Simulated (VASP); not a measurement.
## HfTaCN: equation of state with PBEsol

The system is HfTaCN.

```
Ta Hf N C
1.0
     1.59696    0.92200    5.23866
    -1.59696    0.92200    5.23866
     0.00000   -1.84401    5.23866
Ta Hf N C
1 1 1 1
Cartesian
  0.0000 0.0000 3.9865
  0.0000 0.0000 11.7411
  0.0000 0.0000 7.8853
  0.0000 0.0000 15.6771
```

The cell comes from a database or a generator and needn't be the stable form of this composition.

* Program: VASP 6.6.1
* Task: equation of state
* Functional: PBEsol
* Potentials or basis: VASP PAW PBE potentials, release 64 (Ta_pv, Hf_pv, N, C)
* Cutoff: 520 eV
* k mesh: 10 × 10 × 10
* Occupations: fermi-dirac, width 0.05 eV
* Spin: no spin polarisation
* Ladder: free
* Further INCAR settings: ALGO = Normal; EDIFF = 1e-07; NBANDS = 23

```
Equilibrium volume                        : 11.24 Å³/atom
Bulk modulus at fixed shape and positions : 310 GPa
Pressure derivative of the bulk modulus   : 4.3
```

Energy against volume, from the lowest point:
```tsv
volume (Å³/atom)	energy (meV/atom)
10.876	11.14
11.107	0.66
11.339	0.00
11.570	8.15
11.802	24.21
12.033	47.37
12.264	76.89
```

All runs of the series together: 16 min on 1 thread of Intel(R) Xeon(R) 6975P-C (Granite Rapids), with other jobs on the host.

Caveat: the cell was scaled at fixed shape and fractional positions, which overstates the stiffness of a crystal with free parameters, most of all of layers and chains; the PAW data sets were made with another functional, which shifts forces and pressure a little. The run has no spin-orbit coupling, so splittings on Hf, Ta are missing.
